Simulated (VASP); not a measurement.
# AlSi30 (a cell with a defect) in VASP: a series of runs

AlSi30 (a cell with a defect) is run at these levels: PBE, LDA; tasks: single point.

All numbers are computed with VASP 6.6.1; they aren't measurements. Logs are shortened: lines on timing, memory, paths and dates and some standing lists are left out, and cuts for length are marked.

## Step 1: The cell of the first run

The cell holds a defect, 31 atoms: a = 9.474 Å, b = 9.474 Å, c = 9.474 Å, α = 109.47°, β = 109.47°, γ = 109.47°.

## Step 2: Single point, PBE

INCAR reads:

```
PREC = Accurate
ENCUT = 400
EDIFF = 1E-6
ISMEAR = -1
SIGMA = 0.01
LREAL = Auto
LASPH = T
NELM = 120
ALGO = Normal
ISIF = 2
LWAVE = F
LCHARG = T
GGA = PE
LELF = T
LVHAR = T
NBANDS = 82
NELECT = 122.0
GGA_COMPAT = F
```

KPOINTS reads:

```
Automatic mesh
0
Gamma
  1 1 1
  0.25 0.25 0.25
```

POSCAR reads:

```
AlSi30
1.0
   -5.4700139511      5.4700139511      5.4700139511
    5.4700139511     -5.4700139511      5.4700139511
    5.4700139511      5.4700139511     -5.4700139511
Si Al
30 1
Direct
    0.0038978988      0.0029650799      0.2542647598
    0.0039369230      0.2551879554      0.0021476919
   -0.0013849990      0.5004312415      0.7456918622
   -0.0016283225      0.7465796755      0.4994858176
    0.2498193676      0.0003404150     -0.0006062378
    0.2493198178      0.2483767696      0.7448654896
    0.2493163582      0.7457583306      0.2474616148
    0.5014055060     -0.0021309635      0.7517206111
    0.4950232069      0.2438702183      0.4995105061
    0.4950229001      0.5004653480      0.2430735079
    0.5011940258      0.7524218260     -0.0032134398
    0.7500126425      0.0007034202      0.4995698944
    0.7522595089      0.2542066169      0.2533345364
    0.7499912331      0.5004726862     -0.0003165183
    0.7517178103      0.7570428106      0.7561723527
   -0.0003478613     -0.0008913592      0.4996113298
   -0.0031305685      0.2474641317      0.2466585347
   -0.0003393483      0.5005155921     -0.0018360692
   -0.0022438421      0.7506948159      0.7498279315
    0.2495683841     -0.0017526017      0.2501281758
    0.2496022697      0.2510920949     -0.0026250736
    0.2498284437      0.5003205535      0.7518229699
    0.2498693070      0.7535859876      0.4996096088
    0.5009652108      0.0017848514      0.0009434056
    0.4990776664      0.2476958321      0.7489349232
    0.4990982348      0.7498790459      0.2467800019
    0.7518094486      0.0025885202      0.7522606846
    0.7474487223      0.2502659636      0.4995631535
    0.7473463559      0.5003758612      0.2492117110
    0.7517233943      0.7532131466      0.0016982641
    0.4873311141      0.5005063853      0.4996924990
```

Potentials or basis: VASP PAW PBE potentials, release 64 (Si, Al).

Started as:

```bash
> cat potpaw_PBE.64/Si/POTCAR potpaw_PBE.64/Al/POTCAR > POTCAR
> mpirun -np 1 vasp_std > vasp.out
```

OUTCAR:

```text
PREC = Accurate
   ENCUT = 400
   EDIFF = 1E-6
   ISMEAR = -1
   LREAL = Auto
   LASPH = T
   NELM = 120
   ISIF = 2
   GGA = PE
   NELECT = 122.0

 ion  position               nearest neighbor table
   1  0.004  0.003  0.254-  16 2.35  20 2.36  17 2.36  30 2.38
   2  0.004  0.255  0.002-  18 2.35  21 2.36  17 2.36  27 2.38
   3  0.999  0.500  0.746-  28 2.36  19 2.36  22 2.36  18 2.39
   4  0.998  0.747  0.499-  29 2.36  23 2.36  19 2.36  16 2.39
   5  0.250  0.000  0.999-  24 2.37  19 2.37  21 2.38  20 2.38
   6  0.249  0.248  0.745-  16 2.35  25 2.36  22 2.36  21 2.38
[... 8 lines left out ...]
  15  0.752  0.757  0.756-  30 2.34  27 2.34  19 2.37  31 2.46
  16  1.000  0.999  0.500-   1 2.35   6 2.35  12 2.37   4 2.39
  17  0.997  0.247  0.247-  13 2.36   1 2.36   2 2.36
  18  1.000  0.501  0.998-   7 2.35   2 2.35  14 2.37   3 2.39
  19  0.998  0.751  0.750-   3 2.36   4 2.36  15 2.37   5 2.37
  20  0.250  0.998  0.250-   9 2.34   1 2.36   5 2.38   7 2.38
  21  0.250  0.251  0.997-  10 2.34   2 2.36   5 2.38   6 2.38
  22  0.250  0.500  0.752-   3 2.36   6 2.36  11 2.36
  23  0.250  0.754  0.500-   4 2.36   8 2.36   7 2.36
  24  0.501  0.002  0.001-  11 2.35   8 2.35   5 2.37  13 2.39
  25  0.499  0.248  0.749-   9 2.34   6 2.36  14 2.38   8 2.38
  26  0.499  0.750  0.247-  10 2.34   7 2.36  12 2.38  11 2.38
  27  0.752  0.003  0.752-  15 2.34   8 2.36  12 2.38   2 2.38
  28  0.747  0.250  0.500-  13 2.36   3 2.36   9 2.37  12 2.37
  29  0.747  0.500  0.249-   4 2.36  13 2.36  10 2.37  14 2.37
  30  0.752  0.753  0.002-  15 2.34  11 2.36  14 2.38   1 2.38
  31  0.487  0.501  0.500-  15 2.46   9 2.46  10 2.46

  LATTYP: Found a body centered cubic cell.
 ALAT       =    10.9400279022

  Lattice vectors:

 A1 = (  -5.4700139511,   5.4700139511,   5.4700139511)
 A2 = (   5.4700139511,  -5.4700139511,   5.4700139511)
 A3 = (   5.4700139511,   5.4700139511,  -5.4700139511)

Analysis of symmetry for initial positions (statically):
=====================================================================
 Subroutine PRICEL returns:
 Original cell was already a primitive cell.

 Routine SETGRP: Setting up the symmetry group for a
 body centered cubic supercell.

 Subroutine GETGRP returns: Found  1 space group operations
 (whereof  1 operations were pure point group operations)
 out of a pool of 48 trial point group operations.

The static configuration has the point symmetry C_1 .

Analysis of symmetry for dynamics (positions and initial velocities):
=====================================================================
 Subroutine PRICEL returns:
 Original cell was already a primitive cell.

 Routine SETGRP: Setting up the symmetry group for a
 body centered cubic supercell.

 Subroutine GETGRP returns: Found  1 space group operations
 (whereof  1 operations were pure point group operations)
 out of a pool of 48 trial point group operations.

The dynamic configuration has the point symmetry C_1 .

 Subroutine INISYM returns: Found  1 space group operations
 (whereof  1 operations are pure point group operations),
 and found     1 'primitive' translations

----------------------------------------------------------------------------------------

                                     Primitive cell

  volume of cell :     654.6743

  direct lattice vectors                    reciprocal lattice vectors
    -5.470013951  5.470013951  5.470013951     0.000000000  0.091407445  0.091407445
     5.470013951 -5.470013951  5.470013951     0.091407445  0.000000000  0.091407445
     5.470013951  5.470013951 -5.470013951     0.091407445  0.091407445  0.000000000

  length of vectors
     9.474342081  9.474342081  9.474342081     0.129269649  0.129269649  0.129269649

  position of ions in fractional coordinates (direct lattice)
     0.003897899  0.002965080  0.254264760
     0.003936923  0.255187955  0.002147692
     0.998615001  0.500431242  0.745691862
     0.998371678  0.746579676  0.499485818
     0.249819368  0.000340415  0.999393762
     0.249319818  0.248376770  0.744865490
[... 23 lines left out ...]
     0.751723394  0.753213147  0.001698264
     0.487331114  0.500506385  0.499692499

  ion indices of the primitive-cell ions
   primitive index   ion index
                 1           1
                 2           2
                 3           3
                 4           4
                 5           5
                 6           6
[... 23 lines left out ...]
                30          30
                31          31

----------------------------------------------------------------------------------------

 KPOINTS: Automatic mesh

Automatic generation of k-mesh.
 Grid dimensions read from file:
 generate k-points for:    1    1    1

 Generating k-lattice:

  Cartesian coordinates                     Fractional coordinates (reciprocal lattice)
     0.000000000  0.091407445  0.091407445     1.000000000  0.000000000  0.000000000
     0.091407445  0.000000000  0.091407445     0.000000000  1.000000000  0.000000000
     0.091407445  0.091407445  0.000000000     0.000000000  0.000000000  1.000000000

  Length of vectors
     0.129269649  0.129269649  0.129269649

  Shift w.r.t. Gamma in fractional coordinates (k-lattice)
     0.250000000  0.250000000  0.250000000

 Subroutine IBZKPT returns following result:
 ===========================================

 Found      1 irreducible k-points:

 Following reciprocal coordinates:
            Coordinates               Weight
  0.250000  0.250000  0.250000      2.000000
   k-points           NKPTS =      1   k-points in BZ     NKDIM =      1   number of bands    NBANDS=     82
   number of dos      NEDOS =    301   number of ions     NIONS =     31
   total plane-waves  NPLWV = 262144
   dimension x,y,z NGX =    64 NGY =   64 NGZ =   64
   dimension x,y,z NGXF=   128 NGYF=  128 NGZF=  128
   ions per type =              30   1
   NGX,Y,Z   is equivalent  to a cutoff of  11.23, 11.23, 11.23 a.u.
   NGXF,Y,Z  is equivalent  to a cutoff of  22.46, 22.46, 22.46 a.u.
 SYSTEM =  unknown system
   PREC   = accura    normal or accurate (medium, high low for compatibility)
   ISTART =      0    job   : 0-new  1-cont  2-samecut
   ICHARG =      2    charge: 1-file 2-atom 10-const
   ISPIN  =      1    spin polarized calculation?
   LNONCOLLINEAR =      F non collinear calculations
   LSORBIT =      F    spin-orbit coupling
   LASPH  =      T    aspherical Exc in radial PAW
   ENCUT  =  400.0 eV  29.40 Ry    5.42 a.u.  15.45 15.45 15.45*2*pi/ulx,y,z
   NELM   =    120;   NELMIN=  2; NELMDL= -5     # of ELM steps
   EDIFF  = 0.1E-05   stopping-criterion for ELM
   LREAL  =      T    real-space projection
   EDIFFG = 0.1E-04   stopping-criterion for IOM
   NSW    =      0    number of steps for IOM
   IBRION =     -1    ionic relax: 0-MD 1-quasi-New 2-CG
   NFREE  =      0    steps in history (QN), initial steepest desc. (CG)
   ISIF   =      2    stress and relaxation
   ISYM   =      2    0-nonsym 1-usesym 2-fastsym
   POTIM  = 0.5000    time-step for ionic-motion
   TEBEG  =    0.0;   TEEND  =   0.0 temperature during run
   PSTRESS=    0.0 pullay stress
   NELECT =     122.0000    total number of electrons
   NUPDOWN=      -1.0000    fix difference up-down
   EMIN   =  10.00;   EMAX   =-10.00  energy-range for DOS
   EFERMI =   0.00;   METHOD = LEGACY
   ISMEAR =    -1;   SIGMA  =   0.01  broadening in eV -4-tet -1-fermi 0-gaus
   EFERMI_NEDOS =   21; number of points for ismear=-14 and -15
   IALGO  =     38    algorithm
   IMIX   =      4    mixing-type and parameters
     AMIX     =   0.40;   BMIX     =  1.00
     AMIX_MAG =   1.60;   BMIX_MAG =  1.00
  volume/ion in A,a.u.               =      21.12       142.51
  Fermi-wavevector in a.u.,A,eV,Ry     =   0.935089  1.767062 11.896821  0.874392
  Thomas-Fermi vector in A             =   2.061961
   LORBIT       =      0    0 simple, 1 ext, 2 COOP (PROOUT), +10 PAW based schemes
   GGA     = PE    functional components
   LHFCALC =     F    Hartree Fock is set to
   AEXX    =    0.0000 exact exchange contribution
   IVDW    =     0    specifies the selected vdW correction
   LEPSILON=     F    determine dielectric tensor
   LRPA    =     F    only Hartree local field effects (RPA)
 non-spin polarized calculation
  energy-cutoff  :      400.00
  volume of cell :      654.67
 maximum number of plane-waves:     11872
 NGX is ok and might be reduce to    64
   NGX = 31   NGY = 31   NGZ = 31

 number of electron     121.9999994 magnetization

 Free energy of the ion-electron system (eV)
  ---------------------------------------------------
  ext. energy  EPLUGINS =         0.00000000
  ---------------------------------------------------
  free energy    TOTEN  =      -166.81426366 eV

  energy without entropy =     -166.81426366  energy(sigma->0) =     -166.81426366

 E-fermi :   5.0713     XC(G=0):  -9.1556

 val. band max:        4.7928380372   @ k =   0.2500   0.2500   0.2500
 cond. band min:       5.7869300279   @ k =   0.2500   0.2500   0.2500
 fundamental gap:      0.9940919907
 Fermi energy:         5.0712692307

 k-point     1 :       0.2500    0.2500    0.2500
  band No.  band energies     occupation
      1      -5.7017      2.00000
      2      -5.7007      2.00000
      3      -5.6314      2.00000
      4      -5.3103      2.00000
      5      -3.8531      2.00000
      6      -3.8529      2.00000
[... 65 lines left out ...]
     72       7.1045      0.00000
     73       7.1160      0.00000
 [bands above 73 left out]

------------------------ aborting loop because EDIFF is reached ----------------------------------------

  FORCE on cell =-STRESS in cart. coord.  units (eV):
  Direction    XX          YY          ZZ          XY          YZ          ZX
  --------------------------------------------------------------------------------------
  -------------------------------------------------------------------------------------
  Total       -9.9528511     -9.9503557     -9.9445012      1.1987178     -1.2002098      1.2448582
  in kB      -24.3575047    -24.3513978    -24.3370701      2.9336091     -2.9372604      3.0465281
  external PRESSURE =     -24.3486576 kB  Pullay stress =       0.0000000 kB

 VOLUME and BASIS-vectors are now :
 -----------------------------------------------------------------------------
  energy-cutoff  :      400.00
  volume of cell :      654.67
      direct lattice vectors                 reciprocal lattice vectors
    -5.470013951  5.470013951  5.470013951     0.000000000  0.091407445  0.091407445
     5.470013951 -5.470013951  5.470013951     0.091407445  0.000000000  0.091407445
     5.470013951  5.470013951 -5.470013951     0.091407445  0.091407445  0.000000000

 POSITION                                       TOTAL-FORCE (eV/Angst)
 -----------------------------------------------------------------------------------
      1.38573      1.39593     -1.35329         0.000320      0.008049      0.004105
      1.38609     -1.36260      1.40567         0.000695      0.004210      0.007000
      1.35387      6.80402      4.12086         0.001174     -0.000855      0.000788
      1.35489      4.10950      6.81271         0.000056      0.003707      0.001316
      4.10204      6.83135     -4.09832         0.000409     -0.003735     -0.001743
      4.06927      4.07958     -1.35202        -0.009710     -0.001347      0.003357
[... 23 lines left out ...]
      0.01744      0.00114      8.22273        -0.002212     -0.011800     -0.000091
      2.80539      2.66126      2.67016        -0.004076      0.002751      0.002645
 -----------------------------------------------------------------------------------
    total drift:                               -0.000170     -0.001711      0.000568

  FREE ENERGIE OF THE ION-ELECTRON SYSTEM (eV)
  ---------------------------------------------------
  free  energy   TOTEN  =      -166.8142636596 eV

  energy  without entropy=     -166.8142636596  energy(sigma->0) =     -166.81426366
```

Run time: 2.1 min. Hardware: 1 thread of Intel Xeon 8481C, shared host; peak memory 0.51 GiB.

Results:

| Quantity | Value |
| --- | --- |
| Free energy | -166.8143 eV |
| Largest force | 0.015 eV/Å |

Forces in eV/Å, atoms in the order of the input:
```
Si   0.000  0.008  0.004
Si   0.001  0.004  0.007
Si   0.001 -0.001  0.001
Si   0.000  0.004  0.001
Si   0.000 -0.004 -0.002
Si  -0.010 -0.001  0.003
Si  -0.010  0.002  0.001
Si  -0.002  0.010  0.004
Si   0.002 -0.001 -0.002
Si  -0.001 -0.004 -0.001
Si  -0.004  0.002  0.009
Si  -0.001 -0.005  0.001
Si   0.003 -0.001  0.002
Si   0.002 -0.002  0.000
Si   0.002 -0.002 -0.001
Si  -0.002  0.001  0.004
Si  -0.006 -0.006 -0.001
Si  -0.002  0.008 -0.001
Si  -0.010 -0.004 -0.003
Si   0.011  0.001  0.005
Si   0.013  0.004  0.001
Si   0.011  0.006 -0.007
Si   0.003 -0.007 -0.002
Si  -0.007 -0.001  0.002
Si   0.000 -0.012 -0.001
Si   0.001  0.001 -0.014
Si   0.003  0.002 -0.014
Si   0.003 -0.003  0.007
Si   0.003  0.010 -0.003
Si  -0.002 -0.012  0.000
Al  -0.004  0.003  0.003
```

Caveat: the k points lie up to 0.81 Å⁻¹ apart, too coarse for converged energies, forces and pressures; the cell carries a net charge on a neutralising background, which shifts energy and pressure; the cell is charged against a uniform background, so pressure and absolute levels hang on convention.

## Step 3: Single point, LDA

INCAR reads:

```
ALGO = Normal
EDIFF = 1E-6
ENCUT = 400
GGA = CA
GGA_COMPAT = False
ISIF = 2
ISMEAR = -1
LASPH = True
LCHARG = False
LREAL = Auto
LWAVE = False
NBANDS = 82
NELECT = 122.0
NELM = 120
PREC = Accurate
SIGMA = 0.01
```

KPOINTS is that of step 2.

POSCAR is that of step 2.

Potentials or basis: VASP PAW LDA potentials, release 64 (Si, Al).

Started as:

```bash
> cat potpaw_LDA.64/Si/POTCAR potpaw_LDA.64/Al/POTCAR > POTCAR
> mpirun -np 1 vasp_std > vasp.out
```

Wall time 77 s (1 thread of Intel Xeon (Emerald Rapids), shared host); peak memory 0.41 GiB.

Results (log left out):

```
Free energy   : -182.7136 eV
Largest force : 0.128 eV/Å
```

Forces in eV/Å, atoms in the order of the input:
```
Si  -0.004  0.005 -0.002
Si  -0.004 -0.002  0.004
Si   0.005  0.004 -0.003
Si   0.003  0.000  0.006
Si  -0.004 -0.003 -0.001
Si  -0.007  0.003 -0.003
Si  -0.007 -0.004  0.005
Si   0.005  0.007  0.008
Si  -0.018  0.019 -0.019
Si  -0.021 -0.020  0.019
Si   0.002  0.007  0.007
Si  -0.002 -0.004  0.005
Si  -0.002 -0.004 -0.001
Si   0.002  0.002  0.000
Si   0.019  0.018  0.018
Si   0.001 -0.002  0.012
Si  -0.067 -0.074 -0.069
Si   0.001  0.016 -0.004
Si  -0.014 -0.003 -0.002
Si   0.019  0.004  0.004
Si   0.021  0.003  0.004
Si   0.079  0.068 -0.075
Si   0.071 -0.074  0.059
Si  -0.015 -0.004 -0.001
Si  -0.004 -0.020 -0.002
Si  -0.003  0.000 -0.022
Si   0.003  0.005 -0.022
Si   0.002 -0.002  0.011
Si   0.002  0.013 -0.001
Si  -0.002 -0.020  0.003
Al  -0.062  0.061  0.061
```

Levels at points of the mesh, in eV from the Fermi level:
```
           k point  band 57  band 58  band 59  band 60  band 61  band 62  band 63  band 64  band 65  band 66
(0.25, 0.25, 0.25)    -0.50    -0.50    -0.48    -0.26    -0.26     0.71     0.71     1.48     1.72     1.72
```

Caveat: the k points lie up to 0.81 Å⁻¹ apart, too coarse for converged energies, forces and pressures; the cell carries a net charge on a neutralising background, which shifts energy and pressure; the cell is charged against a uniform background, so pressure and absolute levels hang on convention.
